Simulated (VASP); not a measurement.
# CSO (P1) in VASP: notebook

Runs on CSO. Level: PBEsol. Tasks: single point.

Everything below comes from runs of VASP 6.6.1. Logs are shortened: lines on timing, memory, paths and dates and some standing lists are left out, and cuts for length are marked.

## Step 1: The cell of the first run

The typed cell holds 18 atoms: a = 8.126 Å, b = 8.126 Å, c = 9.232 Å, α = 79.73°, β = 64.01°, γ = 66.37°.

## Step 2: Single point, PBEsol

INCAR

```
PREC = Accurate
ENCUT = 520
EDIFF = 1E-6
ISMEAR = -1
SIGMA = 0.2241
LREAL = F
LASPH = T
NELM = 120
ALGO = Normal
ISIF = 2
LWAVE = F
LCHARG = F
GGA = PS
NBANDS = 63
GGA_COMPAT = F
```

KPOINTS

```
Automatic mesh
0
Gamma
  2 2 1
  0.5 0.5 0
```

POSCAR

```
CSO
1.0
    0.0000000000      7.8527012183      2.0888390237
   -6.8006387434      3.9263506091     -2.0888390238
   -3.4003193717      1.9631753046      8.3553560952
C S O
6 6 6
Direct
    0.0053103227      0.7519297534      0.5467264053
    0.4559153986      0.2554879080      0.5426710944
   -0.0054193250      0.0977695424      0.8614013396
    0.4900346431      0.5481059469      0.8597740807
   -0.0193927118      0.3875092177      0.2081709755
    0.5476606079      0.8688183476      0.1750686389
    0.0222540949      0.8024809604      0.3663781997
    0.5316307121      0.3036706201      0.3608060542
    0.0118865622      0.1658945363      0.6867849558
    0.4406889690      0.6542460404      0.7191353996
   -0.0051724200      0.4711767310      0.0396375321
    0.5398385968      0.9543303796      0.0183647004
   -0.0425752769      0.7115196882      0.6773242129
    0.4876048744      0.1933482720      0.6534569280
    0.0183338843      0.0065118565      0.9625969971
    0.5364982372      0.4972306815      0.9646813739
   -0.0451876981      0.3342792845      0.3305531697
    0.4823509549      0.9029929356      0.3208196460
```

Potentials or basis: VASP PAW PBE potentials, release 64 (C, S, O).

Launch:

```sh
cat potpaw_PBE.64/C/POTCAR potpaw_PBE.64/S/POTCAR potpaw_PBE.64/O/POTCAR > POTCAR
mpirun -np 1 vasp_std > vasp.out
```

OUTCAR:

```text
PREC = Accurate
   ENCUT = 520
   EDIFF = 1E-6
   ISMEAR = -1
   LREAL = F
   LASPH = T
   NELM = 120
   ISIF = 2
   GGA = PS

 ion  position               nearest neighbor table
   1  0.005  0.752  0.547-  13 1.12   7 1.60
   2  0.456  0.255  0.543-  14 1.14   8 1.55
   3  0.995  0.098  0.861-  15 1.12   9 1.57
   4  0.490  0.548  0.860-  16 1.14  10 1.54
   5  0.981  0.388  0.208-  17 1.09  11 1.56
   6  0.548  0.869  0.175-  18 1.25  12 1.51
   7  0.022  0.802  0.366-   1 1.60
   8  0.532  0.304  0.361-   2 1.55
   9  0.012  0.166  0.687-   3 1.57
  10  0.441  0.654  0.719-   4 1.54
  11  0.995  0.471  0.040-   5 1.56
  12  0.540  0.954  0.018-   6 1.51
  13  0.957  0.712  0.677-   1 1.12
  14  0.488  0.193  0.653-   2 1.14
  15  0.018  0.007  0.963-   3 1.12
  16  0.536  0.497  0.965-   4 1.14
  17  0.955  0.334  0.331-   5 1.09
  18  0.482  0.903  0.321-   6 1.25

  LATTYP: Found a triclinic cell.
 ALAT       =     8.1257716489
 B/A-ratio  =     2.5046425630
 C/A-ratio  =     1.0000000000
 COS(alpha) =     0.0017518701
 COS(beta)  =     0.4008775617
 COS(gamma) =     0.8372166812

  Lattice vectors:

 A1 = (   0.0000000000,  -7.8527012183,  -2.0888390237)
 A2 = (  -3.4003193717, -13.7422271321, -14.6218731664)
 A3 = (   6.8006387434,  -3.9263506091,   2.0888390238)

Analysis of symmetry for initial positions (statically):
=====================================================================
 Subroutine PRICEL returns:
 Original cell was already a primitive cell.

 Routine SETGRP: Setting up the symmetry group for a
 triclinic supercell.

 Subroutine GETGRP returns: Found  1 space group operations
 (whereof  1 operations were pure point group operations)
 out of a pool of  2 trial point group operations.

The static configuration has the point symmetry C_1 .

Analysis of symmetry for dynamics (positions and initial velocities):
=====================================================================
 Subroutine PRICEL returns:
 Original cell was already a primitive cell.

 Routine SETGRP: Setting up the symmetry group for a
 triclinic supercell.

 Subroutine GETGRP returns: Found  1 space group operations
 (whereof  1 operations were pure point group operations)
 out of a pool of  2 trial point group operations.

The dynamic configuration has the point symmetry C_1 .

 Subroutine INISYM returns: Found  1 space group operations
 (whereof  1 operations are pure point group operations),
 and found     1 'primitive' translations

----------------------------------------------------------------------------------------

                                     Primitive cell

  volume of cell :     501.9798

  direct lattice vectors                    reciprocal lattice vectors
     0.000000000  7.852701218  2.088839024     0.073522506  0.127344715 -0.000000000
    -6.800638743  3.926350609 -2.088839024    -0.122537509  0.014149413 -0.053192759
    -3.400319372  1.963175305  8.355356095    -0.049015004 -0.028298826  0.106385518

  length of vectors
     8.125771649  8.125771649  9.231912293     0.147045011  0.134332113  0.120503828

  position of ions in fractional coordinates (direct lattice)
     0.005310323  0.751929753  0.546726405
     0.455915399  0.255487908  0.542671094
     0.994580675  0.097769542  0.861401340
     0.490034643  0.548105947  0.859774081
     0.980607288  0.387509218  0.208170976
     0.547660608  0.868818348  0.175068639
[... 10 lines left out ...]
     0.954812302  0.334279284  0.330553170
     0.482350955  0.902992936  0.320819646

  ion indices of the primitive-cell ions
   primitive index   ion index
                 1           1
                 2           2
                 3           3
                 4           4
                 5           5
                 6           6
[... 10 lines left out ...]
                17          17
                18          18

----------------------------------------------------------------------------------------

 KPOINTS: Automatic mesh

Automatic generation of k-mesh.
 Grid dimensions read from file:
 generate k-points for:    2    2    1

 Generating k-lattice:

  Cartesian coordinates                     Fractional coordinates (reciprocal lattice)
     0.036761253  0.063672358 -0.000000000     0.500000000 -0.000000000 -0.000000000
    -0.061268755  0.007074706 -0.026596380     0.000000000  0.500000000  0.000000000
    -0.049015004 -0.028298826  0.106385518     0.000000000  0.000000000  1.000000000

  Length of vectors
     0.073522506  0.067166057  0.120503828

  Shift w.r.t. Gamma in fractional coordinates (k-lattice)
     0.500000000  0.500000000  0.000000000

 Subroutine IBZKPT returns following result:
 ===========================================

 Found      2 irreducible k-points:

 Following reciprocal coordinates:
            Coordinates               Weight
  0.250000  0.250000  0.000000      2.000000
 -0.250000  0.250000  0.000000      2.000000
[... 13 lines left out ...]
   LNONCOLLINEAR =      F non collinear calculations
   LSORBIT =      F    spin-orbit coupling
   LASPH  =      T    aspherical Exc in radial PAW
   ENCUT  =  520.0 eV  38.22 Ry    6.18 a.u.  15.11 15.11 17.17*2*pi/ulx,y,z
   NELM   =    120;   NELMIN=  2; NELMDL= -5     # of ELM steps
   EDIFF  = 0.1E-05   stopping-criterion for ELM
   LREAL  =      F    real-space projection
   EDIFFG = 0.1E-04   stopping-criterion for IOM
   NSW    =      0    number of steps for IOM
   IBRION =     -1    ionic relax: 0-MD 1-quasi-New 2-CG
   NFREE  =      0    steps in history (QN), initial steepest desc. (CG)
   ISIF   =      2    stress and relaxation
   ISYM   =      2    0-nonsym 1-usesym 2-fastsym
   POTIM  = 0.5000    time-step for ionic-motion
   TEBEG  =    0.0;   TEEND  =   0.0 temperature during run
   PSTRESS=    0.0 pullay stress
   NELECT =      96.0000    total number of electrons
   NUPDOWN=      -1.0000    fix difference up-down
   EMIN   =  10.00;   EMAX   =-10.00  energy-range for DOS
   EFERMI =   0.00;   METHOD = LEGACY
   ISMEAR =    -1;   SIGMA  =   0.22  broadening in eV -4-tet -1-fermi 0-gaus
   EFERMI_NEDOS =   21; number of points for ismear=-14 and -15
   IALGO  =     38    algorithm
   IMIX   =      4    mixing-type and parameters
     AMIX     =   0.40;   BMIX     =  1.00
     AMIX_MAG =   1.60;   BMIX_MAG =  1.00
  volume/ion in A,a.u.               =      27.89       188.20
  Fermi-wavevector in a.u.,A,eV,Ry     =   0.943199  1.782387 12.104064  0.889624
  Thomas-Fermi vector in A             =   2.070883
   LORBIT       =      0    0 simple, 1 ext, 2 COOP (PROOUT), +10 PAW based schemes
   GGA     = PS    functional components
   LHFCALC =     F    Hartree Fock is set to
   AEXX    =    0.0000 exact exchange contribution
   IVDW    =     0    specifies the selected vdW correction
   LEPSILON=     F    determine dielectric tensor
   LRPA    =     F    only Hartree local field effects (RPA)
 non-spin polarized calculation
  energy-cutoff  :      520.00
  volume of cell :      501.98
 maximum number of plane-waves:     13516
   NGX = 31   NGY = 31   NGZ = 35

 number of electron      96.0000004 magnetization

 Free energy of the ion-electron system (eV)
  ---------------------------------------------------
  ext. energy  EPLUGINS =         0.00000000
  ---------------------------------------------------
  free energy    TOTEN  =      -120.41230378 eV

  energy without entropy =     -120.40172473  energy(sigma->0) =     -120.40701426

 E-fermi :  -1.0698     XC(G=0):  -6.3486

 val. band max:       -2.8488434005   @ k =   0.2500   0.2500   0.0000
 cond. band min:       0.3977258644   @ k =   0.2500   0.2500   0.0000
 fundamental gap:      3.2465692649
 Fermi energy:        -1.0698091869

 k-point     1 :       0.2500    0.2500    0.0000
  band No.  band energies     occupation
      1     -25.7334      2.00000
      2     -25.2675      2.00000
      3     -25.2141      2.00000
      4     -24.7033      2.00000
      5     -24.6852      2.00000
      6     -22.8576      2.00000
[... 52 lines left out ...]
     59       2.5643      0.00000
     60       2.7166      0.00000

 k-point     2 :      -0.2500    0.2500    0.0000
  band No.  band energies     occupation
      1     -25.7334      2.00000
      2     -25.2675      2.00000
      3     -25.2140      2.00000
      4     -24.7033      2.00000
      5     -24.6851      2.00000
      6     -22.8576      2.00000
[... 52 lines left out ...]
     59       2.5786      0.00000
     60       2.7303      0.00000
 [bands above 60 left out]

------------------------ aborting loop because EDIFF is reached ----------------------------------------

  FORCE on cell =-STRESS in cart. coord.  units (eV):
  Direction    XX          YY          ZZ          XY          YZ          ZX
  --------------------------------------------------------------------------------------
  -------------------------------------------------------------------------------------
  Total       -3.7825509     -0.3834381     38.4306312     -0.3600288     -0.9582747      2.1758241
  in kB      -12.0728302     -1.2238256    122.6596821     -1.1491099     -3.0585411      6.9446139
  external PRESSURE =      36.4543421 kB  Pullay stress =       0.0000000 kB

 VOLUME and BASIS-vectors are now :
 -----------------------------------------------------------------------------
  energy-cutoff  :      520.00
  volume of cell :      501.98
      direct lattice vectors                 reciprocal lattice vectors
     0.000000000  7.852701218  2.088839024     0.073522506  0.127344715 -0.000000000
    -6.800638743  3.926350609 -2.088839024    -0.122537509  0.014149413 -0.053192759
    -3.400319372  1.963175305  8.355356095    -0.049015004 -0.028298826  0.106385518

 POSITION                                       TOTAL-FORCE (eV/Angst)
 -----------------------------------------------------------------------------------
     -6.97265      4.06736      3.00853         1.193368     -0.139020     -7.000411
     -3.58274      5.64866      4.95287         1.128763      1.925376     -2.473587
     -3.59393      9.88510      9.07061         0.465370      0.270084     -6.286086
     -6.65098      7.68804      7.06242        -0.840035     -0.004568     -2.525601
     -3.34316      9.63059      2.97823         0.174601      0.987543     -9.269109
     -6.50381      8.05559      0.79191        -5.956895     -0.804676      5.676866
[... 10 lines left out ...]
     -3.39730      9.45929      4.05808        -0.307599     -1.192133      9.871818
     -7.23182      7.96305      1.80191         4.237063      0.600215     -1.928727
 -----------------------------------------------------------------------------------
    total drift:                               -0.000338      0.000211     -0.000427

  FREE ENERGIE OF THE ION-ELECTRON SYSTEM (eV)
  ---------------------------------------------------
  free  energy   TOTEN  =      -120.4123037788 eV

  energy  without entropy=     -120.4017247334  energy(sigma->0) =     -120.40701426
```

Run time: 66 s. Hardware: 1 thread of Intel Xeon Platinum 8488C (Sapphire Rapids), shared host; peak memory 0.56 GiB.

What came out:

| Item | Value |
| --- | --- |
| Free energy | -120.4123 eV |
| Pressure | 3.6 GPa |
| Largest force | 9.948 eV/Å |
| Band gap on the k mesh | 3.25 eV |

Forces on the atoms (eV/Å):
```
C    1.193 -0.139 -7.000
C    1.129  1.925 -2.474
C    0.465  0.270 -6.286
C   -0.840 -0.005 -2.526
C    0.175  0.988 -9.269
C   -5.957 -0.805  5.677
S   -0.277  0.648  1.319
S   -0.394 -0.988 -1.733
S   -0.831 -0.164 -0.113
S    0.260 -0.593 -1.194
S    0.098  0.243 -0.577
S    1.722  0.185 -3.729
O   -0.899 -0.506  5.647
O   -0.720 -0.995  4.220
O    0.361 -0.094  6.399
O    0.586  0.621  3.694
O   -0.308 -1.192  9.872
O    4.237  0.600 -1.929
```

Stress tensor (GPa, compression positive):
```
-1.21 -0.11  0.69
-0.11 -0.12 -0.31
 0.69 -0.31 12.27
```

Levels at points of the mesh, in eV from the valence-band top:
```csv
k point,band 44,band 45,band 46,band 47,band 48,band 49,band 50,band 51,band 52,band 53
"(0.25, 0.25, 0.00)",-0.27,-0.22,-0.19,-0.09,0.00,3.25,3.92,4.48,4.70,4.76
```

Caveat: the k points lie up to 0.71 Å⁻¹ apart; the atoms stand as in a frame of molecular dynamics; this functional lacks dispersion, which holds the molecules together, so the pressure and a relaxed volume are unreliable; the PAW data sets were made with another functional, which shifts forces and pressure a little; a shifted mesh leaves out Γ, where band edges can lie.

## Step 3: Single point, PBEsol

INCAR

```
SYSTEM = CSO
PREC = Accurate ; ENCUT = 520
EDIFF = 1E-6 ; ISMEAR = -1
SIGMA = 0.2241 ; LREAL = .FALSE.
LASPH = .TRUE. ; NELM = 120
ALGO = Normal ; ISIF = 2
LWAVE = .FALSE. ; LCHARG = .TRUE.
GGA = PS ; LELF = .TRUE.
LVHAR = .TRUE. ; NBANDS = 63
GGA_COMPAT = .FALSE.
```

KPOINTS is that of step 2.

POSCAR

```
CSO
1.0
    0.0000000000      7.8527012183      2.0888390237
   -6.8006387434      3.9263506091     -2.0888390238
   -3.4003193717      1.9631753046      8.3553560952
C S O
6 6 6
Direct
   -0.0306345790      0.7644460457      0.5536769927
    0.5148322146      0.2391405430      0.5395156624
    0.0337036753      0.0770044227      0.8280777279
    0.4928875853      0.5608679817      0.8587188892
   -0.0607252087      0.3819482514      0.2234095803
    0.5117221604      0.9476738360      0.1933867155
    0.0496994900      0.7891335520      0.3704166153
    0.5462940777      0.3000059138      0.3498721824
    0.0167883794      0.1916622166      0.6742738707
    0.3798099563      0.6530474397      0.7382966145
   -0.0035079192      0.4621794979      0.0360654946
    0.5941079555      0.9091729009     -0.0113590667
   -0.0634684021      0.7492684635      0.7013890748
    0.4297748382      0.2204397098      0.6790753799
    0.0168515986      0.0228663209      0.9640607408
    0.5674420571      0.4725019911      0.9432339442
   -0.0857758137      0.3151265187      0.3613908734
    0.4971580827      0.9129149940      0.3252632479
```

Potentials or basis: VASP PAW PBE potentials, release 64 (C, S, O).

Launch:

```sh
cat potpaw_PBE.64/C/POTCAR potpaw_PBE.64/S/POTCAR potpaw_PBE.64/O/POTCAR > POTCAR
mpirun -np 1 vasp_std > vasp.out
```

Wall time 70 s (1 thread of Intel Xeon Platinum 8488C (Sapphire Rapids), shared host); peak memory 0.56 GiB.

The run converged. Its results:

```yaml
Free_energy: -120.5849 eV
Pressure: -4.8 GPa
Largest_force: 6.676 eV/Å
Band_gap_on_the_k_mesh: 3.33 eV
```

Forces on the atoms (eV/Å):
```
C   -2.111  0.835  6.278
C   -0.544 -1.728 -3.236
C   -1.727 -0.510  2.788
C    0.141 -2.140 -2.907
C    0.361  0.499  2.025
C    4.269  0.398 -3.870
S    0.270 -0.328 -0.863
S   -0.211  0.188  3.435
S    0.770  0.098  1.023
S    0.147  1.669  2.505
S   -0.359 -1.158  4.059
S   -3.301 -0.307  3.730
O    1.938 -0.482 -5.513
O    0.730  1.276 -0.314
O    0.922  0.382 -3.767
O   -0.269  0.475  0.414
O   -0.041  0.998 -6.023
O   -0.985 -0.165  0.236
```

Stress tensor (GPa, compression positive):
```
 -1.17  -0.32   1.99
 -0.32  -0.47   0.69
  1.99   0.69 -12.87
```

Levels at points of the mesh, in eV from the valence-band top:
```tsv
k point	band 44	band 45	band 46	band 47	band 48	band 49	band 50	band 51	band 52	band 53
(0.25, 0.25, 0.00)	-0.49	-0.38	-0.33	-0.17	0.00	3.33	3.51	3.83	3.99	4.07
```

Caveat: the k points lie up to 0.71 Å⁻¹ apart; the atoms stand as in a frame of molecular dynamics; this functional lacks dispersion, which holds the molecules together, so the pressure and a relaxed volume are unreliable; the PAW data sets were made with another functional, which shifts forces and pressure a little; a shifted mesh leaves out Γ, where band edges can lie. A k mesh can miss the band edges.

## Step 4: Single point, PBEsol

INCAR

```
SYSTEM = CSO
PREC = Accurate ; ENCUT = 520
EDIFF = 1E-6 ; ISMEAR = -1
SIGMA = 0.2241 ; LREAL = .False.
LASPH = .True. ; NELM = 120
ALGO = Normal ; ISIF = 2
LWAVE = .False. ; LCHARG = .False.
GGA = PS ; NBANDS = 63
GGA_COMPAT = .False.
```

KPOINTS is that of step 3.

POSCAR

```
CSO
1.0
    0.0000000000      7.8527012183      2.0888390237
   -6.8006387434      3.9263506091     -2.0888390238
   -3.4003193717      1.9631753046      8.3553560952
C S O
6 6 6
Direct
   -0.0351883297      0.7808301372      0.5695836495
    0.4915317662      0.2570893890      0.5347015211
    0.0378130297      0.0946989385      0.8194094217
    0.4775598783      0.5525434643      0.8454872013
   -0.0666757734      0.3718638894      0.2226917369
    0.5442149652      0.9348494066      0.1666763749
    0.0720660761      0.7732154905      0.3773089049
    0.5642864185      0.2869782060      0.3554498157
    0.0274552208      0.2068435717      0.6643395356
    0.3304072506      0.6468098803      0.7695146786
   -0.0143406969      0.4440407353      0.0586995955
    0.6266597333      0.8816444478     -0.0036715345
   -0.0933973603      0.7868667046      0.7074355494
    0.4160770179      0.2410923290      0.6728836078
    0.0283738991      0.0322857365      0.9432688576
    0.5898028619      0.4732128908      0.9066575059
   -0.1154900487      0.3195897092      0.3511737314
    0.4992480043      0.9560527104      0.2933000663
```

Launch:

```sh
cat potpaw_PBE.64/C/POTCAR potpaw_PBE.64/S/POTCAR potpaw_PBE.64/O/POTCAR > POTCAR
mpirun -np 1 vasp_std > vasp.out
```

Wall time 73 s (1 thread of Intel Xeon Platinum 8488C (Sapphire Rapids), shared host); peak memory 0.56 GiB.

Results (log left out):

- Free energy: -121.4395 eV
- Pressure: 5.4 GPa
- Largest force: 12.404 eV/Å
- Band gap on the k mesh: 4.47 eV

Forces in eV/Å, atoms in the order of the input:
```
C    1.945  1.589 -3.700
C   -0.300 -0.650  0.301
C   -1.021  0.041 -3.174
C    0.932  1.544  2.294
C   -0.115  0.019  0.920
C    4.146  0.082 -6.030
S   -0.757 -0.789  1.391
S    0.798  0.223 -2.603
S    0.539 -0.004  0.407
S   -0.466 -0.830 -1.277
S    0.353  1.566 -5.728
S    2.518  0.037 -3.837
O   -0.779 -0.550  1.884
O   -0.485 -0.288  2.218
O    0.447 -0.101  2.738
O   -0.489 -0.677 -1.005
O   -0.299 -0.734  4.947
O   -6.965 -0.478 10.252
```

Stress tensor (GPa, compression positive):
```
 2.85  0.42 -4.21
 0.42  1.53 -1.83
-4.21 -1.83 11.86
```

Levels at points of the mesh, in eV from the valence-band top:
```
           k point  band 45  band 46  band 47  band 48  band 49  band 50  band 51  band 52
(0.25, 0.25, 0.00)    -0.26    -0.20    -0.17     0.00     4.47     4.57     4.74     4.86
```

Caveat: the k points lie up to 0.71 Å⁻¹ apart; the atoms stand as in a frame of molecular dynamics; this functional lacks dispersion, which holds the molecules together, so the pressure and a relaxed volume are unreliable; the PAW data sets were made with another functional, which shifts forces and pressure a little; a shifted mesh leaves out Γ, where band edges can lie. A k mesh can miss the band edges.

## Step 5: Summary

| cell | gap on the mesh (eV) | pressure (GPa) | largest force (eV/Å) |
| --- | --- | --- | --- |
| as given, atomic positions A | 3.25 | 3.6 | 9.95 |
| as given, atomic positions B | 3.33 | -4.8 | 6.68 |
| as given, atomic positions C | 4.47 | 5.4 | 12.40 |

Alike in all rows: task single point; level PBEsol; potentials or basis VASP PAW PBE potentials, release 64 (C, S, O); no spin polarisation; k mesh 2 × 2 × 1, shifted; cutoff (eV) 520; smearing fermi-dirac 0.2241 eV.

Caveats: all runs use coarse meshes; the atoms stand as in a frame of molecular dynamics; this functional lacks dispersion, which holds the molecules together, so the pressure and a relaxed volume are unreliable; the PAW data sets were made with another functional, which shifts forces and pressure a little; a shifted mesh leaves out Γ, where band edges can lie.

Absolute energies hang on the potentials; compare differences alone.
